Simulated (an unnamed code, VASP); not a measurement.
# Cross-check of In2Pt (Damiaoite) between VASP and the unnamed code

Wanted: the spread between two codes on one cell, functional and k mesh.

Program: the unnamed code. Level of theory: plane waves, with VASP 6.6.1 beside it; relaxation of cell and atoms at PBEsol. Results are calculated unless marked as measured.

### Step 1. Set-up

The structure is cubic, space group Fm-3m (No. 225). The conventional cell has a = 6.364 Å, b = 6.364 Å, c = 6.364 Å, α = 90.00°, β = 90.00°, γ = 90.00°. Nearest to Pt lie 8 In at 2.76 Å. In has 4 Pt at 2.76 Å nearest. Farther neighbours are not listed.

### Step 2. VASP: relaxation of cell and atoms, PBEsol

The relaxed volume is the usual yardstick between codes: its relative difference is about their pressure difference at one cell divided by the bulk modulus.

Lines of VASP's logs that name or quote its potential files are left out.

Contents of INCAR:

```
SYSTEM = In2Pt
PREC = Accurate
ENCUT = 520
EDIFF = 1E-07
NELM = 100
ISMEAR = 1
SIGMA = 0.15
LREAL = .FALSE.
ALGO = Normal
GGA = PS
NBANDS = 24
LASPH = .TRUE.
LORBIT = 11
LWAVE = .FALSE.
LCHARG = .FALSE.
KPAR = 4
IBRION = 2
NSW = 50
ISIF = 3
EDIFFG = -0.005
```

Contents of POSCAR:

```
In2Pt
1.0
    0.0000000000      3.1820000000      3.1820000000
    3.1820000000      0.0000000000      3.1820000000
    3.1820000000      3.1820000000      0.0000000000
Pt In
1 2
Direct
    0.0000000000      0.0000000000      0.0000000000
    0.7500000000      0.7500000000      0.7500000000
    0.2500000000      0.2500000000      0.2500000000
```

Contents of KPOINTS:

```
Automatic mesh
0
Gamma
14 14 14
0 0 0
```

Potentials, in the order of the species: Pt and In_d (PBE family, release 64).

Launch:

```console
$ mpirun -np 4 vasp_std
```

Numbers of over 12 decimals in the logs are rounded to 6 here.

The program printed:

```text
[banner, memory and clock lines left out]
running    4 mpi-ranks, on    1 nodes
 distrk:  each k-point on    1 cores,    4 groups
 distr:  one band on    1 cores,    1 groups

 POSCAR found type information on POSCAR PtIn
 POSCAR found :  2 types and       3 ions
|                                                                             |
|               ----> ADVICE to this user running VASP <----                  |
|                                                                             |
|     You enforced a specific xc type in the INCAR file but a different       |
|     [... a line on the potential file left out ...]
|     I HOPE YOU KNOW WHAT YOU ARE DOING!                                     |
|                                                                             |

 LDA part: xc-table for (Slater+PW92), standard interpolation
 POSCAR, INCAR and KPOINTS ok, starting setup
 FFT: planning ... GRIDC
 FFT: planning ... GRID_SOFT
 FFT: planning ... GRID
 WAVECAR not read
 entering main loop
       N       E                     dE             d eps       ncg     rms          rms(c)
DAV:   1     0.321615820109E+03    0.32162E+03   -0.17701E+04  5008   0.204E+03
DAV:   2     0.125630307688E+02   -0.30905E+03   -0.29749E+03  5136   0.457E+02
DAV:   3    -0.140209410083E+02   -0.26584E+02   -0.26132E+02  6208   0.148E+02
DAV:   4    -0.147641067826E+02   -0.74317E+00   -0.74213E+00  5728   0.257E+01
DAV:   5    -0.148033268800E+02   -0.39220E-01   -0.39219E-01  7912   0.513E+00    0.842E+00
DAV:   6    -0.144748032019E+02    0.32852E+00   -0.79636E-01  5768   0.965E+00    0.360E+00
DAV:   7    -0.143975643498E+02    0.77239E-01   -0.11198E-01  7112   0.527E+00    0.179E+00
DAV:   8    -0.143804348013E+02    0.17130E-01   -0.39565E-02  6488   0.159E+00    0.410E-01
DAV:   9    -0.143795187842E+02    0.91602E-03   -0.45169E-03  6776   0.999E-01    0.115E-01
DAV:  10    -0.143795649861E+02   -0.46202E-04   -0.23734E-04  7472   0.195E-01    0.436E-02
DAV:  11    -0.143795760487E+02   -0.11063E-04   -0.24556E-05  5720   0.429E-02    0.498E-03
DAV:  12    -0.143795778849E+02   -0.18362E-05   -0.20742E-06  6128   0.109E-02    0.390E-03
DAV:  13    -0.143795777546E+02    0.13036E-06   -0.34739E-07  4808   0.366E-03    0.707E-04
DAV:  14    -0.143795776962E+02    0.58343E-07   -0.24698E-08  4480   0.144E-03
   1 F= -.14379578E+02 E0= -.14379839E+02  d E =-.143796E+02
[...]
2 F= -.14379482E+02 E0= -.14379741E+02  d E =0.954515E-04
[...]
3 F= -.14379887E+02 E0= -.14380147E+02  d E =-.308970E-03
[...]
4 F= -.14379846E+02 E0= -.14380107E+02  d E =-.268386E-03
[...]
5 F= -.14379868E+02 E0= -.14380129E+02  d E =-.290795E-03
 curvature:  -0.10 expect dE=-0.381E-05 dE for cont linesearch -0.381E-05
 ZBRENT: interpolating
 opt :   0.5134  next Energy=   -14.379876 (dE=-0.299E-03)
 bond charge predicted
       N       E                     dE             d eps       ncg     rms          rms(c)
DAV:   1    -0.143799608210E+02   -0.92348E-04   -0.17986E-03  6000   0.646E-01    0.553E-02
DAV:   2    -0.143798884104E+02    0.72411E-04   -0.20036E-04  5776   0.188E-01    0.194E-02
DAV:   3    -0.143798806157E+02    0.77947E-05   -0.19195E-05  7048   0.762E-02    0.782E-03
DAV:   4    -0.143798799996E+02    0.61606E-06   -0.36481E-06  6928   0.281E-02    0.714E-03
DAV:   5    -0.143798800136E+02   -0.13957E-07   -0.97561E-08  2816   0.271E-03
   6 F= -.14379880E+02 E0= -.14380141E+02  d E =-.302317E-03
 curvature:  -0.20 expect dE=-0.111E-05 dE for cont linesearch -0.111E-05
 trial: gam= 0.00000 g(F)=  0.138E-49 g(S)=  0.562E-05 ort =-0.866E-04 (trialstep = 0.903E+00)
 search vector abs. value=  0.562E-05
 reached required accuracy - stopping structural energy minimisation
```

Parts of OUTCAR (step 2):

```text
ion  position               nearest neighbor table
   1  0.000  0.000  0.000-   2 2.76   2 2.76   2 2.76   3 2.76   3 2.76   3 2.76   3 2.76   2 2.76

  LATTYP: Found a face centered cubic cell.
 ALAT       =     6.3640000000

 Subroutine GETGRP returns: Found 48 space group operations
 (whereof 48 operations were pure point group operations)

The static configuration has the point symmetry O_h .

 Found    104 irreducible k-points:

   k-points           NKPTS =    104   k-points in BZ     NKDIM =    104   number of bands    NBANDS=     24

   dimension x,y,z NGX =    36 NGY =   36 NGZ =   36
   dimension x,y,z NGXF=    72 NGYF=   72 NGZF=   72

   ENCUT  =  520.0 eV  38.22 Ry    6.18 a.u.   8.37  8.37  8.37*2*pi/ulx,y,z

   NELECT =      36.0000    total number of electrons

 k-points in reciprocal lattice and weights: Automatic mesh
   0.00000000  0.00000000  0.00000000       0.000
   0.07142857  0.00000000  0.00000000       0.003
   0.14285714  0.00000000  0.00000000       0.003
   0.21428571  0.00000000  0.00000000       0.003
   0.28571429  0.00000000  0.00000000       0.003
   0.35714286  0.00000000  0.00000000       0.003
   0.42857143  0.00000000  0.00000000       0.003
   0.50000000  0.00000000  0.00000000       0.001
   0.07142857  0.07142857  0.00000000       0.002
[...]
-0.28571429  0.42857143  0.21428571       0.009
  -0.28571429  0.50000000  0.21428571       0.004

 average (electrostatic) potential at core
       1 -65.3837       2 -92.5096       3 -92.5096

 E-fermi :   8.3675

 k-point     1 :       0.0000    0.0000    0.0000
  band No.  band energies     occupation
    ...
     12       4.1306      2.00000
     13       4.1306      2.00000
     14       4.1306      2.00000
     15       5.5185      2.00000
     16       5.5185      2.00000
     17       9.3420     -0.00000
     18      12.7803      0.00000
     19      12.7803      0.00000
     20      12.7803      0.00000
     21      13.0845      0.00000
    ...

 k-point     2 :       0.0714    0.0000    0.0000
  band No.  band energies     occupation
    ...
     12       4.0459      2.00000
     13       4.1571      2.00000
     14       4.1571      2.00000
     15       5.5050      2.00000
     16       5.5050      2.00000
     17       9.3699     -0.00000
     18      11.5990      0.00000
     19      12.3024      0.00000
     20      12.3024      0.00000
     21      13.4728      0.00000
    ...

 k-point     3 :       0.1429    0.0000    0.0000
  band No.  band energies     occupation
    ...
     12       3.8180      2.00000
     13       4.2305      2.00000
     14       4.2305      2.00000
     15       5.4713      2.00000
     16       5.4713      2.00000
     17       9.1338     -0.00000
     18      10.6515     -0.00000
     19      11.7049      0.00000
     20      11.7049      0.00000
     21      13.4886      0.00000
    ...

  Total       -0.0107889     -0.0107889     -0.0107889      0.0000000     -0.0000000      0.0000000
  in kB       -0.2671596     -0.2671596     -0.2671596      0.0000000     -0.0000000      0.0000000
  external PRESSURE =      -0.2671596 kB  Pullay stress =       0.0000000 kB

  energy-cutoff  :      520.00
  volume of cell :       64.70
      direct lattice vectors                 reciprocal lattice vectors
     0.000000000  3.186369361  3.186369361    -0.156918406  0.156918406  0.156918406
     3.186369361 -0.000000000  3.186369361     0.156918406 -0.156918406  0.156918406
     3.186369361  3.186369361 -0.000000000     0.156918406  0.156918406 -0.156918406

 POSITION                                       TOTAL-FORCE (eV/Angst)
 -----------------------------------------------------------------------------------
      0.00000      0.00000      0.00000         0.000000      0.000000      0.000000
      4.77955      4.77955      4.77955        -0.000000     -0.000000     -0.000000
      1.59318      1.59318      1.59318         0.000000      0.000000      0.000000
 -----------------------------------------------------------------------------------
    total drift:                                0.000000      0.000000      0.000000

  FREE ENERGIE OF THE ION-ELECTRON SYSTEM (eV)
  ---------------------------------------------------
  free  energy   TOTEN  =       -14.3798800136 eV

  energy  without entropy=      -14.3806626956  energy(sigma->0) =      -14.38014091

 reached required accuracy - stopping structural energy minimisation

 total charge
# of ion       s       p       d       tot
------------------------------------------
    1        0.722   0.520   8.189   9.430
    2        0.848   0.705   9.896  11.448
    3        0.848   0.705   9.896  11.448
--------------------------------------------------
tot          2.417   1.929  27.980  32.327

[... 3 further parts left out ...]
```

CONTCAR:

```
In2Pt
   1.00000000000000
     0.0000000000000000    3.1863693609222166    3.1863693609222166
     3.1863693609222166   -0.0000000000000000    3.1863693609222166
     3.1863693609222166    3.1863693609222166   -0.0000000000000000
  Pt              In
     1     2
Direct
     0.0000000000000000    0.0000000000000000    0.0000000000000000
     0.7500000000000000    0.7500000000000000    0.7500000000000000
     0.2500000000000000    0.2500000000000000    0.2500000000000000
```

### Step 3. The unnamed code: relaxation of cell and atoms, PBEsol

The unnamed code runs on its default PAW (the set named soft_2) files.

The same cell, functional, mesh and smearing now go to the unnamed code, which takes its cutoff from its data sets.

Contents of input.yaml:

```yaml
crystal:
  lattice:
    - [0.0, 3.182, 3.182]
    - [3.182, 0.0, 3.182]
    - [3.182, 3.182, 0.0]
  atoms:
    - { symbol: Pt, position: [0.0, 0.0, 0.0] }
    - { symbol: In, position: [0.75, 0.75, 0.75] }
    - { symbol: In, position: [0.25, 0.25, 0.25] }
hamiltonian:
  xc: pbesol
  pseudopotentials: { kind: paw }
kpoints:
  mp_grid: { grid: [14, 14, 14] }
scf:
  occupations: { method: methfessel_paxton, width: 0.15 }
relax:
  f_tol: 0.01
  max_steps: 60
  cell: { stress_tol: 0.05 }
output:
  forces: true
  stress: true
```

Launch:

```console
$ dft run input.yaml --threads 4 --pin off --max-ram 9216MiB --backend cpu --events-out ev --progress --plain --runs-dir out
```

The program printed:

```text
Engine: dft, aarch64-unknown-linux-gnu
Pseudopotentials: kind: paw
Pseudopotential: Pt, paw, valence charge 18, recommended cutoff 420 eV (normal), Pt.paw
Pseudopotential: In, paw, valence charge 13, recommended cutoff 420 eV (normal), In.paw
Functional definition: PBEsol
  exchange = pbesol_x
  correlation = pbesol_c
Crystal: 3 atoms, lattice volume = 64.436 Å³
Basis set: ecut = 420 eV, 1243 PW (Γ), exchange–correlation on 64×64×64 points (8 copies of the dense FFT grid, shifted against one another)
Bands: 27, of which v1, the nominal top of the filled ones, is band 22 counted from 1 (21 counted from 0)
Symmetry: 48 space group operations
Space group: Fm-3m (ITA 225), of the structure as read, at distance tolerance 4.0e-5 Å
k-points: 104 of 2744
Non-local potential: Pt, projectors of the file, l = 0: 3, l = 1: 2, l = 2: 2, l = 3: 1
Non-local potential: In, projectors of the file, l = 0: 2, l = 1: 2, l = 2: 2, l = 3: 2
PAW form: soft (Blöchl's): semilocal exchange-correlation on the pseudo side does not see the compensation charge
PAW frozen core: Pt, regenerated for the run's functional, and the local potential with it (the file was generated under x = pbe(κ = 0.804, μ = 0.219515), c = pbe(β = 0.066725))
PAW frozen core: In, regenerated for the run's functional, and the local potential with it (the file was generated under x = pbe(κ = 0.804, μ = 0.219515), c = pbe(β = 0.066725))
PAW one-centre angular grid: Pt, 590 points (default); XC on 64 Gauss nodes
PAW one-centre angular grid: In, 590 points (default); XC on 64 Gauss nodes
Initial density: superposition of atomic densities (neutral atoms: chi_scale 0, normalization atom), corrected by the library's trained network
Initial wavefunctions: pseudopotential atomic-orbital guess
Functional: x = pbesol(κ = 0.804, μ = 0.123457), c = pbesol(β = 0.046)
SCF iter   1: F=—  HF=-23436.086667 eV  |F-HF|=—  |Δ(HF+E_count)|=         —  Δρ=4.79e-3  dr2=1.35e-2  ethr=1.77e-3  ⟨swp⟩=5.6  Hψ=11197  notcnv=0
preconditioner: auto → LDOS  [metal: Δε(μ)=0.062 eV  Ē_g=14.004 eV  σ=0.150 eV  W_gap=0.33  n_scr=14 (ndim 8)  ℏωp=27.8 eV  f_vac=0.035  D(μ)=1.06/eV (n_scr^D=8)  β→1.0]
SCF iter   2: F=—  HF=-23436.086079 eV  |F-HF|=—  |Δ(HF+E_count)|=   5.88e-4  S|Δr|=    0.00e0  Δρ=3.92e-3  dr2=8.14e-3  ethr=3.06e-5  ⟨swp⟩=2.0  Hψ=5499  notcnv=0
preconditioner: auto → Kerker (q_TF=auto, 2.560 Å⁻¹)  [metal: Δε(μ)=0.056 eV  Ē_g=14.096 eV  σ=0.150 eV  W_gap=0.30  n_scr=14 (ndim 8)  ℏωp=27.8 eV  f_vac=0.035  D(μ)=1.04/eV (n_scr^D=0)  β→0.5]
SCF iter   3: F=—  HF=-23436.082846 eV  |F-HF|=—  |Δ(HF+E_count)|=   3.23e-3  S|Δr|=    0.00e0  Δρ=4.21e-4  dr2=7.75e-5  ethr=1.85e-5  ⟨swp⟩=2.0  Hψ=4555  notcnv=0
SCF iter   4: F=—  HF=-23436.082851 eV  |F-HF|=—  |Δ(HF+E_count)|=   4.97e-6  S|Δr|=    0.00e0  Δρ=7.76e-5  dr2=6.99e-6  ethr=1.76e-7  ⟨swp⟩=2.0  Hψ=4866  notcnv=0
SCF iter   5: F=—  HF=-23436.082851 eV  |F-HF|=—  |Δ(HF+E_count)|=   3.64e-7  S|Δr|=    0.00e0  Δρ=4.40e-5  dr2=1.45e-6  ethr=1.59e-8  ⟨swp⟩=1.9  Hψ=3142  notcnv=0
SCF iter   6: F=—  HF=-23436.082851 eV  |F-HF|=—  |Δ(HF+E_count)|=   3.41e-7  S|Δr|=    0.00e0  Δρ=1.42e-5  dr2=1.49e-7  ethr=3.30e-9  ⟨swp⟩=2.2  Hψ=3759  notcnv=0
SCF iter   7: F=-23436.082851 eV  HF=-23436.082851 eV  |F-HF|=9.57e-9  |Δ(HF+E_count)|=   2.67e-8  S|Δr|=    0.00e0  Δρ=5.04e-6  dr2=3.88e-8  ethr=2.27e-10  ⟨swp⟩=4.0  Hψ=8554  notcnv=0
SCF 1 converged in 7 iterations: F = -23436.082851 eV  dr2 = 3.88e-8
  greatest PAW one-centre occupation: 1.000 electrons in one spin orbital (limit 2), on the Pt atom at site 0 (counted from 0), in its partial waves of l = 0
relax step   1: F+E_penalty+E_count = -23436.08285104 eV  Δ(F+E_penalty+E_count) = +0.000e0 eV  max|allowed force component| = 4.318e-17 eV/Å  Δτ_max = 0.0000 Å  P = +0.414 GPa  Ω = 64.436 Å³  (7 SCF iters, dr2 threshold 1.00e-7 eV, accepted)
[...]
relax step   2: F+E_penalty+E_count = -23436.08219903 eV  Δ(F+E_penalty+E_count) = +6.520e-4 eV  max|allowed force component| = 1.773e-16 eV/Å  Δτ_max = 0.0000 Å  P = -0.617 GPa  Ω = 65.057 Å³  energy of the carried Pulay correction = -2.387e-4 eV  (4 SCF iters, dr2 threshold 3.00e-7 eV, rejected (line search))
[...]
relax step   3: F+E_penalty+E_count = -23436.08307062 eV  Δ(F+E_penalty+E_count) = -2.196e-4 eV  max|allowed force component| = 1.650e-16 eV/Å  Δτ_max = 0.0000 Å  P = -0.005 GPa  Ω = 64.684 Å³  energy of the carried Pulay correction = -9.559e-5 eV  (7 SCF iters, accepted)
[...]
relax step   4: F+E_penalty+E_count = -23436.08316453 eV  Δ(F+E_penalty+E_count) = -9.391e-5 eV  max|allowed force component| = 1.557e-16 eV/Å  Δτ_max = 0.0000 Å  P = -0.006 GPa  Ω = 64.684 Å³  stress off target by 5.84e-3 GPa  SCF on the basis re-selected at this cell (its energy is not comparable with the rows above)  (4 SCF iters)
basis re-selected at this cell: Δ(F+E_penalty+E_count) = -9.391e-5 eV, ΔP = -0.001 GPa vs the last step (what re-selecting the basis moved, of the pressure what is left beyond the Pulay correction that the steps carried, after the strain that the cell walked since its last selection, with what the two solves' SCF thresholds leave and, on support functions, any second-order correction that the steps lacked; it is no m [...]
SCF converged after 4 iterations
Stability not checked: this state was not tested for a lower state beside it, because cold or Methfessel-Paxton smearing, or corrected tetrahedra, fill the levels in a way that the test cannot read (fill_not_monotonic; see scf.lower_state_search)
Free energy (F): -23436.083165 eV
Harris-Foulkes:  -23436.083165 eV  (|F-HF|=7.28e-12)
Internal energy: -23436.083956 eV  (E = F + TS)
E sigma→0 (E₀):  -23436.083362 eV
Entropy (-TS):   0.000792 eV (0.264 meV/atom)
Fermi energy:    13.398339 eV
--- Per-component energies (eV) ---
  E_band       = -270.512376
  E_kinetic    = 1128.355263
  E_local      = -4338.025127  (includes V_loc(G=0)·N_el)
  E_nonlocal   = 939.580798
  E_hartree    = 1701.664270
  E_xc         = -688.747563
  E_vxc        = -504.227569  (∫ρ·V_xc dr)
  E_paw        = -17485.973763  (= ΣΔE_a)
  E_vpaw       = -899.524682  (= ΣTr[D̂ρ^β])
  E_aug_tail   = 0.000228  (compensation charges beyond the density's cutoff)
  E_ewald      = -4693.696849
  E_core_change = 0.758786  (= ΣΔE_core)
  E_smearing   = 0.000792  (= −TS)
  E_closure    = -0.000000  (closes the sum)
  Σ components = -23436.083165   (vs F -23436.083165, Δ=0.00e0)
--- Forces (eV/Å), atoms counted from 1 ---
  atom   1  Pt    -0.00000000     0.00000000     0.00000000
  atom   2  In     0.00000000    -0.00000000    -0.00000000
  atom   3  In    -0.00000000     0.00000000     0.00000000
  max |Σ_I F_I| component: 9.25e-18 eV/Å
--- Stress (GPa, compression-positive) ---
       -0.005836       0.000000       0.000000
        0.000000      -0.005836      -0.000000
        0.000000      -0.000000      -0.005836
  P = ⅓ Tr σ = -0.0058 GPa (-0.058 kbar)
--- Relaxed structure (3 steps of the walk, 2 accepted, 1 SCFs on fresh bases) ---
  F+E_penalty+E_count = -23436.08316453 eV   max|allowed force component| = 1.557e-16 eV/Å   (the final SCF, on the basis selected at the relaxed cell)
  cell:  # Å, volume = 64.6841 Å³
    - [0, 3.186074, 3.186074]
    - [3.186074, 0, 3.186074]
    - [3.186074, 3.186074, 0]
  atoms:
    - { symbol: Pt, position: [0, 0, 0] }
    - { symbol: In, position: [0.750000, 0.750000, 0.750000] }
    - { symbol: In, position: [0.25, 0.25, 0.25] }
```

It took 15 s on 4 threads of Arm Neoverse N1, shared host; peak memory 0.47 GiB.

### Step 4. Side by side

Known differences besides the PAW data sets themselves: both relaxations stop at a tolerance, which leaves soft axes loose, and VASP keeps its plane-wave basis; the data sets hold 44 valence electrons in the unnamed code (default PAW (the set named soft_2) files) and 36 in VASP; the cutoff is 420 eV in the unnamed code and 520 eV in VASP; the unnamed code makes its cores anew for this functional, VASP keeps those of its PBE data sets; the unnamed code adds a Pulay correction to the stress that steers its cell, VASP none. Total energies have different zeros and are not compared.

The two programs side by side:

```tsv
quantity	unnamed code	VASP	difference
volume (Å³)	64.68	64.70	-0.03 %
edge a after relaxation, in the typed setting (Å)	4.506	4.506	-0.01 %
```

The walks stopped with -0.01 GPa left in the unnamed code and -0.03 GPa in VASP; each walk ends within a tolerance, so the volume difference is uncertain by about these residues over the bulk modulus, most in soft cells.

### Step 5. Outcome

```json
{
  "difference in volume (relaxation of cell and atoms, PBEsol)": "-0.028 %"
}
```

The difference in volume is -0.028 % (relaxation of cell and atoms, PBEsol), within the 1.2 % picked in this series as the mark of a large difference, as far as the stopping tolerances let one tell. How closely two codes agree says nothing of how well the functional describes the real material.

[Lines on the potential files, build, host, timing and source positions are cut from VASP's logs without a mark.]

[Logs are printed without paths, hosts, clocks, repeated set-up lines and the standing remarks that a program may print on its own settings, such as how far it seeks lower states.]

[Hosts, paths, dates, database ids (printed as entryN), source tags and the programs' standing remarks are cut or masked in the printed files.]
